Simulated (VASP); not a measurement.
# CaF2 (Fluorite): GW quasiparticle gap, part 2 of 5

Aim: the quasiparticle gap of CaF2 (Fluorite), and what it costs to get it. The cell is of the fluorite type, one of the forms listed for this formula. The start is a cell from a database of measured crystal structures.

VASP 6.6.1, plane waves and PAW; the level of theory is named at each step.

So far, gap on the k-mesh (eV): step 3 (empty bands, functional PBE) 7.30.

## (4) evGW0

This step: evGW0 on PBE; plane waves and PAW (Ca_sv_GW, F_GW) (VASP 6.6.1).

The lowest NBANDSGW levels in G are updated for four passes while W stays fixed, so the result depends less on the starting levels.

The input, INCAR:

```
SYSTEM = CaF2
PREC = Accurate
ENCUT = 520
ISMEAR = 0
SIGMA = 0.01
LREAL = .FALSE.
GGA = PE
NBANDS = 264
ALGO = EVGW0
NELMGW = 4
ENCUTGW = 200
NOMEGA = 64
PRECFOCK = Fast
NBANDSGW = 24
LWAVE = .FALSE.
LCHARG = .FALSE.
```

The input, POSCAR:

```
CaF2
1.0
    0.0000000000      2.7310000000      2.7310000000
    2.7310000000      0.0000000000      2.7310000000
    2.7310000000      2.7310000000      0.0000000000
Ca F
1 2
Direct
    0.0000000000      0.0000000000      0.0000000000
    0.7500000000      0.7500000000      0.7500000000
    0.2500000000      0.2500000000      0.2500000000
```

The input, KPOINTS:

```
Automatic mesh
0
Gamma
4 4 4
0 0 0
```

PAW data sets: Ca_sv_GW and F_GW (PBE family, release 64).

Run with:

```bash
mpirun -np 8 vasp_std
```

The log of the run:

```text
[banner, memory and clock lines left out]
running    8 mpi-ranks, on    1 nodes
 distrk:  each k-point on    8 cores,    1 groups
 distr:  one band on    1 cores,    8 groups

 POSCAR found type information on POSCAR CaF
 POSCAR found :  2 types and       3 ions
 [... a notice as in an earlier step ...]

|                                                                             |
|           W    W    AA    RRRRR   N    N  II  N    N   GGGG   !!!           |
|           W    W   A  A   R    R  NN   N  II  NN   N  G    G  !!!           |
|           W    W  A    A  R    R  N N  N  II  N N  N  G       !!!           |
|           W WW W  AAAAAA  RRRRR   N  N N  II  N  N N  G  GGG   !            |
|           WW  WW  A    A  R   R   N   NN  II  N   NN  G    G                |
|           W    W  A    A  R    R  N    N  II  N    N   GGGG   !!!           |
|                                                                             |
|     The default for ENCUTGWSOFT is different in this version of VASP.       |
|     please manually set ENCUTGWSOFT =200 in the INCAR file.                 |
|                                                                             |

 LDA part: xc-table for (Slater+PW92), standard interpolation
 found WAVECAR, reading the header
 POSCAR, INCAR and KPOINTS ok, starting setup
 FFT: planning ... GRIDC
 FFT: planning ... GRID_SOFT
 FFT: planning ... GRID
 reading WAVECAR
 the WAVECAR file was read successfully
 initial charge from wavefunction
 available memory per node:     31.30 GB, setting MAXMEM to     32049

 The Fermi energy was updated, please check that it is located mid-gap
 values below the HOMO (VB) or above the LUMO (CB) will cause erroneous energies
 E-fermi :   4.6391

 calculate exact exchange contribution
 the WAVEDER file was read successfully
energies w=
    0.000    0.000    0.937    0.000    1.872    0.000    2.802    0.000
    3.727    0.000    4.643    0.000    5.551    0.000    6.448    0.000
    7.334    0.000    8.208    0.000    9.071    0.000    9.921    0.000
   10.760    0.000   11.587    0.000   12.404    0.000   13.212    0.000
   14.011    0.000   14.803    0.000   15.589    0.000   16.370    0.000
   17.148    0.000   17.925    0.000   18.702    0.000   19.481    0.000
   20.263    0.000   21.052    0.000   21.849    0.000   22.656    0.000
   23.475    0.000   24.310    0.000   25.163    0.000   26.037    0.000
   26.936    0.000   27.863    0.000   28.822    0.000   29.818    0.000
   30.857    0.000   31.944    0.000   33.085    0.000   34.290    0.000
   35.565    0.000   36.923    0.000   38.373    0.000   39.932    0.000
   41.616    0.000   43.444    0.000   45.441    0.000   47.637    0.000
   50.067    0.000   52.776    0.000   55.822    0.000   59.276    0.000
   63.231    0.000   67.811    0.000   73.181    0.000   79.567    0.000
   87.292    0.000   96.824    0.000  108.876    0.000  124.590    0.000
  145.909    0.000  176.434    0.000  223.680    0.000  306.369    0.000
 responsefunction array rank=     272
 LDA part: xc-table for (Slater+PW92), standard interpolation

 min. memory requirement per mpi rank    204.8 MB, per node   1638.2 MB

 allocating   8 responsefunctions rank=   272
 shmem allocating  64 responsefunctions rank=   272
 response function shared by NCSHMEM nodes    1
 Doing            8  frequencies on each core in blocks of           64
NQ=   1    0.0000    0.0000    0.0000,
|.........|.........|.........|.........|.........|.........|.........|.........
 performed        488000 updates of chi_q(r,r)
 total number of BLAS operations        262.12 Gflops
NQ=   2    0.2500    0.0000    0.0000,
|.........|.........|.........|.........|.........|.........|.........|.........
 performed       1432000 updates of chi_q(r,r)
 total number of BLAS operations        804.91 Gflops
NQ=   3    0.5000    0.0000    0.0000,
|.........|.........|.........|.........|.........|.........|.........|.........
 performed       2148000 updates of chi_q(r,r)
 total number of BLAS operations       1210.51 Gflops
NQ=   4    0.2500    0.2500    0.0000,
|.........|.........|.........|.........|.........|.........|.........|.........
 performed       3003000 updates of chi_q(r,r)
 total number of BLAS operations       1666.30 Gflops
NQ=   5    0.5000    0.2500    0.0000,
|.........|.........|.........|.........|.........|.........|.........|.........
 performed       4150000 updates of chi_q(r,r)
 total number of BLAS operations       2258.50 Gflops
NQ=   6   -0.2500    0.2500    0.0000,
|.........|.........|.........|.........|.........|.........|.........|.........
 performed       5170000 updates of chi_q(r,r)
 total number of BLAS operations       2827.60 Gflops
NQ=   7    0.5000    0.5000    0.0000,
|.........|.........|.........|.........|.........|.........|.........|.........
 performed       5835000 updates of chi_q(r,r)
 total number of BLAS operations       3171.26 Gflops
NQ=   8   -0.2500    0.5000    0.2500,
|.........|.........|.........|.........|.........|.........|.........|.........
 performed       6703000 updates of chi_q(r,r)
 total number of BLAS operations       3655.57 Gflops
 resolving degeneracies of screened two electron integrals

 calculate QP shifts <psi_nk| G(iteration)W_0 |psi_nk>: iteration 1
 allocating   8 responsefunctions rank=   272
 shmem allocating  64 responsefunctions rank=   272
 response function shared by NCSHMEM nodes    1
 Doing            8  frequencies on each core in blocks of           64
NQ=   1    0.0000    0.0000    0.0000,
|.........|.........|.........|.........|.........|.........|.........|.........
 performed        488000 updates of chi_q(r,r)
 total number of BLAS operations        262.12 Gflops
NQ=   2    0.2500    0.0000    0.0000,
|.........|.........|.........|.........|.........|.........|.........|.........
 performed       1432000 updates of chi_q(r,r)
 total number of BLAS operations        804.91 Gflops
NQ=   3    0.5000    0.0000    0.0000,
|.........|.........|.........|.........|.........|.........|.........|.........
 performed       2148000 updates of chi_q(r,r)
 total number of BLAS operations       1210.51 Gflops
NQ=   4    0.2500    0.2500    0.0000,
|.........|.........|.........|.........|.........|.........|.........|.........
 performed       3003000 updates of chi_q(r,r)
 total number of BLAS operations       1666.30 Gflops
NQ=   5    0.5000    0.2500    0.0000,
|.........|.........|.........|.........|.........|.........|.........|.........
 performed       4150000 updates of chi_q(r,r)
 total number of BLAS operations       2258.50 Gflops
NQ=   6   -0.2500    0.2500    0.0000,
|.........|.........|.........|.........|.........|.........|.........|.........
 performed       5170000 updates of chi_q(r,r)
 total number of BLAS operations       2827.60 Gflops
NQ=   7    0.5000    0.5000    0.0000,
|.........|.........|.........|.........|.........|.........|.........|.........
 performed       5835000 updates of chi_q(r,r)
 total number of BLAS operations       3171.26 Gflops
NQ=   8   -0.2500    0.5000    0.2500,
|.........|.........|.........|.........|.........|.........|.........|.........
 performed       6703000 updates of chi_q(r,r)
 total number of BLAS operations       3655.57 Gflops
 resolving degeneracies of screened two electron integrals

 calculate QP shifts <psi_nk| G(iteration)W_0 |psi_nk>: iteration 2
 allocating   8 responsefunctions rank=   272
 shmem allocating  64 responsefunctions rank=   272
 response function shared by NCSHMEM nodes    1
 Doing            8  frequencies on each core in blocks of           64
NQ=   1    0.0000    0.0000    0.0000,
|.........|.........|.........|.........|.........|.........|.........|.........
 performed        488000 updates of chi_q(r,r)
 total number of BLAS operations        262.12 Gflops
NQ=   2    0.2500    0.0000    0.0000,
|.........|.........|.........|.........|.........|.........|.........|.........
 performed       1432000 updates of chi_q(r,r)
 total number of BLAS operations        804.91 Gflops
NQ=   3    0.5000    0.0000    0.0000,
|.........|.........|.........|.........|.........|.........|.........|.........
 performed       2148000 updates of chi_q(r,r)
 total number of BLAS operations       1210.51 Gflops
NQ=   4    0.2500    0.2500    0.0000,
|.........|.........|.........|.........|.........|.........|.........|.........
 performed       3003000 updates of chi_q(r,r)
 total number of BLAS operations       1666.30 Gflops
NQ=   5    0.5000    0.2500    0.0000,
|.........|.........|.........|.........|.........|.........|.........|.........
 performed       4150000 updates of chi_q(r,r)
 total number of BLAS operations       2258.50 Gflops
NQ=   6   -0.2500    0.2500    0.0000,
|.........|.........|.........|.........|.........|.........|.........|.........
 performed       5170000 updates of chi_q(r,r)
 total number of BLAS operations       2827.60 Gflops
NQ=   7    0.5000    0.5000    0.0000,
|.........|.........|.........|.........|.........|.........|.........|.........
 performed       5835000 updates of chi_q(r,r)
 total number of BLAS operations       3171.26 Gflops
NQ=   8   -0.2500    0.5000    0.2500,
|.........|.........|.........|.........|.........|.........|.........|.........
 performed       6703000 updates of chi_q(r,r)
 total number of BLAS operations       3655.57 Gflops
 resolving degeneracies of screened two electron integrals

 calculate QP shifts <psi_nk| G(iteration)W_0 |psi_nk>: iteration 3
 allocating   8 responsefunctions rank=   272
 shmem allocating  64 responsefunctions rank=   272
 response function shared by NCSHMEM nodes    1
 Doing            8  frequencies on each core in blocks of           64
NQ=   1    0.0000    0.0000    0.0000,
|.........|.........|.........|.........|.........|.........|.........|.........
 performed        488000 updates of chi_q(r,r)
 total number of BLAS operations        262.12 Gflops
NQ=   2    0.2500    0.0000    0.0000,
|.........|.........|.........|.........|.........|.........|.........|.........
 performed       1432000 updates of chi_q(r,r)
 total number of BLAS operations        804.91 Gflops
NQ=   3    0.5000    0.0000    0.0000,
|.........|.........|.........|.........|.........|.........|.........|.........
 performed       2148000 updates of chi_q(r,r)
 total number of BLAS operations       1210.51 Gflops
NQ=   4    0.2500    0.2500    0.0000,
|.........|.........|.........|.........|.........|.........|.........|.........
 performed       3003000 updates of chi_q(r,r)
 total number of BLAS operations       1666.30 Gflops
NQ=   5    0.5000    0.2500    0.0000,
|.........|.........|.........|.........|.........|.........|.........|.........
 performed       4150000 updates of chi_q(r,r)
 total number of BLAS operations       2258.50 Gflops
NQ=   6   -0.2500    0.2500    0.0000,
|.........|.........|.........|.........|.........|.........|.........|.........
 performed       5170000 updates of chi_q(r,r)
 total number of BLAS operations       2827.60 Gflops
NQ=   7    0.5000    0.5000    0.0000,
|.........|.........|.........|.........|.........|.........|.........|.........
 performed       5835000 updates of chi_q(r,r)
 total number of BLAS operations       3171.26 Gflops
NQ=   8   -0.2500    0.5000    0.2500,
|.........|.........|.........|.........|.........|.........|.........|.........
 performed       6703000 updates of chi_q(r,r)
 total number of BLAS operations       3655.57 Gflops
 resolving degeneracies of screened two electron integrals

 calculate QP shifts <psi_nk| G(iteration)W_0 |psi_nk>: iteration 4
 entering main loop
```

Wall time 1.8 min (8 MPI ranks of Intel Xeon 6975P-C (Granite Rapids), shared host); peak memory 2.1 GiB.

Parts of OUTCAR (step 4):

```text
The static configuration has the point symmetry O_h .

 Found      8 irreducible k-points:

   k-points           NKPTS =      8   k-points in BZ     NKDIM =     64   number of bands    NBANDS=    264

   NELECT =      24.0000    total number of electrons

 E-fermi :   4.6391

 QP shifts <psi_nk| G(iteration)W_0 |psi_nk>: iteration 1
 for sc-GW calculations column KS-energies equals QP-energies in previous step
 and V_xc(KS)=  KS-energies - (<T + V_ion + V_H > + <T+V_H+V_ion>^1  + <V_x>^1)
 k-point   1 :       0.0000    0.0000    0.0000
  band No.  KS-energies  QP-energies   sigma(KS)   V_xc(KS)     V^pw_x(r,r')   Z            occupation Imag(sigma)
    ...
      9      -1.1117      -3.5843     -23.2539     -20.0721     -27.9908       0.7771       2.0000       0.1456
     10       0.7390      -1.5341     -25.4625     -22.5724     -30.2973       0.7865       2.0000       0.1210
     11       0.7390      -1.5341     -25.4625     -22.5724     -30.2973       0.7865       2.0000       0.1210
     12       0.7390      -1.5341     -25.4625     -22.5724     -30.2973       0.7865       2.0000       0.1210
     13       8.2874       9.2537      -8.1244      -9.2258      -4.9280       0.8773       0.0000      -0.0671
     14      10.1642      13.1547     -10.8645     -14.4214      -6.7376       0.8408       0.0000      -0.1182
     15      10.1642      13.1547     -10.8645     -14.4214      -6.7376       0.8408       0.0000      -0.1182
     16      12.2203      15.7746     -14.1146     -18.4581     -10.0066       0.8183       0.0000      -0.1604
    ...

 k-point   2 :       0.2500    0.0000    0.0000
  band No.  KS-energies  QP-energies   sigma(KS)   V_xc(KS)     V^pw_x(r,r')   Z            occupation Imag(sigma)
    ...
      9      -0.6868      -3.1407     -23.7059     -20.5599     -28.4360       0.7800       2.0000       0.1372
     10       0.1797      -2.1724     -24.4417     -21.4417     -29.1599       0.7840       2.0000       0.1251
     11       0.4831      -1.8217     -25.0994     -22.1626     -29.9001       0.7848       2.0000       0.1230
     12       0.4831      -1.8217     -25.0994     -22.1626     -29.9001       0.7848       2.0000       0.1230
     13       9.5872      10.7960      -9.0782     -10.4688      -5.9099       0.8693       0.0000      -0.0713
     14      10.2742      13.2635     -11.1133     -14.6818      -7.0252       0.8377       0.0000      -0.1191
     15      10.2742      13.2635     -11.1133     -14.6818      -7.0252       0.8377       0.0000      -0.1191
     16      11.8355      15.1713     -13.2566     -17.2967      -9.1820       0.8257       0.0000      -0.1457
    ...

 k-point   3 :       0.5000    0.0000    0.0000
  band No.  KS-energies  QP-energies   sigma(KS)   V_xc(KS)     V^pw_x(r,r')   Z            occupation Imag(sigma)
    ...
      9      -0.2939      -2.7200     -24.0754     -20.9691     -28.8320       0.7810       2.0000       0.1329
     10      -0.2481      -2.6837     -23.9234     -20.8132     -28.6059       0.7831       2.0000       0.1291
     11       0.1537      -2.2074     -24.8698     -21.8520     -29.6887       0.7824       2.0000       0.1276
     12       0.1537      -2.2074     -24.8698     -21.8520     -29.6887       0.7824       2.0000       0.1276
     13      10.3796      13.3891     -11.2232     -14.8231      -7.1283       0.8360       0.0000      -0.1212
     14      10.3796      13.3891     -11.2232     -14.8231      -7.1283       0.8360       0.0000      -0.1212
     15      10.7431      13.7991     -12.0146     -15.6518      -7.9874       0.8402       0.0000      -0.1137
     16      11.7249      12.7536      -8.3877      -9.5783      -5.2747       0.8641       0.0000      -0.0810
    ...

 QP shifts <psi_nk| G(iteration)W_0 |psi_nk>: iteration 2
 k-point   1 :       0.0000    0.0000    0.0000
  band No. old QP-enery  QP-energies   sigma(KS)   T+V_ion+V_H  V^pw_x(r,r')   Z            occupation Imag(sigma)
    ...
      9      -3.5843      -4.0660     -23.1646      18.9604     -27.9908       0.7771       2.0000       0.1542
     10      -1.5341      -1.9785     -25.4108      23.3114     -30.2973       0.7860       2.0000       0.1225
     11      -1.5341      -1.9785     -25.4108      23.3114     -30.2973       0.7860       2.0000       0.1225
     12      -1.5341      -1.9785     -25.4108      23.3114     -30.2973       0.7860       2.0000       0.1225
     13       9.2537       9.3889      -8.1068      17.5133      -4.9280       0.8846       0.0000      -0.0639
     14      13.1547      13.5627     -10.9487      24.5856      -6.7376       0.8461       0.0000      -0.1066
     15      13.1547      13.5627     -10.9487      24.5856      -6.7376       0.8461       0.0000      -0.1066
     16      15.7746      16.2712     -14.2959      30.6784     -10.0066       0.8168       0.0000      -0.0878
    ...

 QP shifts <psi_nk| G(iteration)W_0 |psi_nk>: iteration 3
 k-point   1 :       0.0000    0.0000    0.0000
  band No. old QP-enery  QP-energies   sigma(KS)   T+V_ion+V_H  V^pw_x(r,r')   Z            occupation Imag(sigma)
    ...
      9      -4.0660      -4.1625     -23.1506      18.9604     -27.9908       0.7767       2.0000       0.1553
     10      -1.9785      -2.0675     -25.4030      23.3114     -30.2973       0.7869       2.0000       0.1230
     11      -1.9785      -2.0675     -25.4030      23.3114     -30.2973       0.7869       2.0000       0.1230
     12      -1.9785      -2.0675     -25.4030      23.3114     -30.2973       0.7869       2.0000       0.1230
     13       9.3889       9.4026      -8.1089      17.5133      -4.9280       0.8840       0.0000      -0.0651
     14      13.5627      13.5998     -10.9783      24.5856      -6.7376       0.8330       0.0000      -0.1129
     15      13.5627      13.5998     -10.9783      24.5856      -6.7376       0.8330       0.0000      -0.1129
     16      16.2712      16.3216     -14.3454      30.6784     -10.0066       0.8153       0.0000      -0.1049
    ...

 QP shifts <psi_nk| G(iteration)W_0 |psi_nk>: iteration 4
 k-point   1 :       0.0000    0.0000    0.0000
  band No. old QP-enery  QP-energies   sigma(KS)   T+V_ion+V_H  V^pw_x(r,r')   Z            occupation Imag(sigma)
    ...
      9      -4.1625      -4.1822     -23.1482      18.9604     -27.9908       0.7769       2.0000       0.1555
     10      -2.0675      -2.0855     -25.4019      23.3114     -30.2973       0.7870       2.0000       0.1232
     11      -2.0675      -2.0855     -25.4019      23.3114     -30.2973       0.7870       2.0000       0.1232
     12      -2.0675      -2.0855     -25.4019      23.3114     -30.2973       0.7870       2.0000       0.1232
     13       9.4026       9.4038      -8.1093      17.5133      -4.9280       0.8847       0.0000      -0.0652
     14      13.5998      13.6022     -10.9830      24.5856      -6.7376       0.8329       0.0000      -0.1124
     15      13.5998      13.6022     -10.9830      24.5856      -6.7376       0.8329       0.0000      -0.1124
     16      16.3216      16.3264     -14.3510      30.6784     -10.0066       0.8165       0.0000      -0.1076
    ...

[... 7 parts as in an earlier step ...]

[... 26 further parts left out ...]
```

This step gave:

| Quantity | Value |
| --- | --- |
| quasiparticle gap on the mesh | 11.18 eV |
| smallest direct quasiparticle gap on the mesh | 11.49 eV |
| gap of the starting orbitals on the mesh | 7.297 eV |

QP gap by iteration, by row:

```csv
iteration,gap (eV),direct gap (eV)
1,10.48,10.79
2,11.06,11.37
3,11.16,11.47
4,11.18,11.49
```

GW takes the gap from 7.297 to 11.176 eV. The last pass still moved it by +19 meV. The value holds for 264 bands, ENCUTGW = 200 eV and this mesh, and isn't shown to be converged in them.

[end of part 2 of 5]

[Lines on the potential files, build, host, timing and source positions are cut from VASP's logs without a mark.]

[Logs are printed without paths, hosts, clocks, repeated set-up lines and the standing remarks that a program may print on its own settings, such as how far it seeks lower states.]

[Hosts, paths, dates, database ids (printed as entryN), source tags and the programs' standing remarks are cut or masked in the printed files.]

[Pressures printed for these runs are not shown converged in the cutoff: they can be off by several GPa and have the wrong sign.]

[In band tables of VASP the shares of atoms and orbitals are scaled to a sum of 1 inside the atoms' spheres.]
